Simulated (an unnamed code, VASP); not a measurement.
## One calculation of TiRh, two programs

```xyz
2
Lattice="2.9880 0.0000 0.0000 0.0000 2.9880 0.0000 0.0000 0.0000 3.3500" Properties=species:S:1:pos:R:3 pbc="T T T"
Ti    1.4940    1.4940    1.6750
Rh    0.0000    0.0000    0.0000
```

Alike in both runs: task relaxation of cell and atoms; functional PBEsol; k mesh 14 × 14 × 12; occupations gaussian, width 0.1 eV; no spin polarisation.

```csv
,VASP,unnamed code
version,VASP 6.6.1,unnamed code
potentials or method,"VASP PAW PBE potentials, release 64 (Ti_sv, Rh_pv)","scalar-relativistic, plane waves, PAW"
plane-wave cutoff (eV),600,420
valence electrons in the cell,27,29
```

The unnamed code gave:

```
gap on the k mesh at the Fermi level, each at its own relaxed structure (eV) : none
relaxed volume (Å³/atom)                                                     : 14.43
relaxed cell length with the largest relative difference (Å)                 : 2.926
energy change over the relaxation (meV/atom)                                 : -13
```

Task: Estimate VASP's values.

Result: gap on the k mesh at the Fermi level, each at its own relaxed structure (eV): none; relaxed volume (Å³/atom): 14.42; relaxed cell length with the largest relative difference (Å): 2.926; energy change over the relaxation (meV/atom): -14.

A gap of «none» marks a metal or a gap that the smearing closes. The two sets of potentials don't hold the same shells in valence.

Caveats: the PAW data sets were made with another functional, which shifts forces and pressure a little (VASP).

How long it took:

|  | VASP | unnamed code |
| --- | --- | --- |
| wall time | not given | 76 s |
| run on | 1 core | 1 thread |
| processor | Intel Xeon Platinum 8259CL (Skylake/Cascade Lake) | Arm Neoverse N1 |
| launch command | `mpirun -np 1 vasp_std > vasp.out` | `dft run input.yaml --threads 1 --pin off --max-ram 2560MiB --backend cpu --events-out ev --progress --plain --runs-dir out` |

Each time is that of a single run on a shared host, so it is rough. The unnamed code's time covers its whole relaxation, of 6 steps. The unnamed code was a development build.
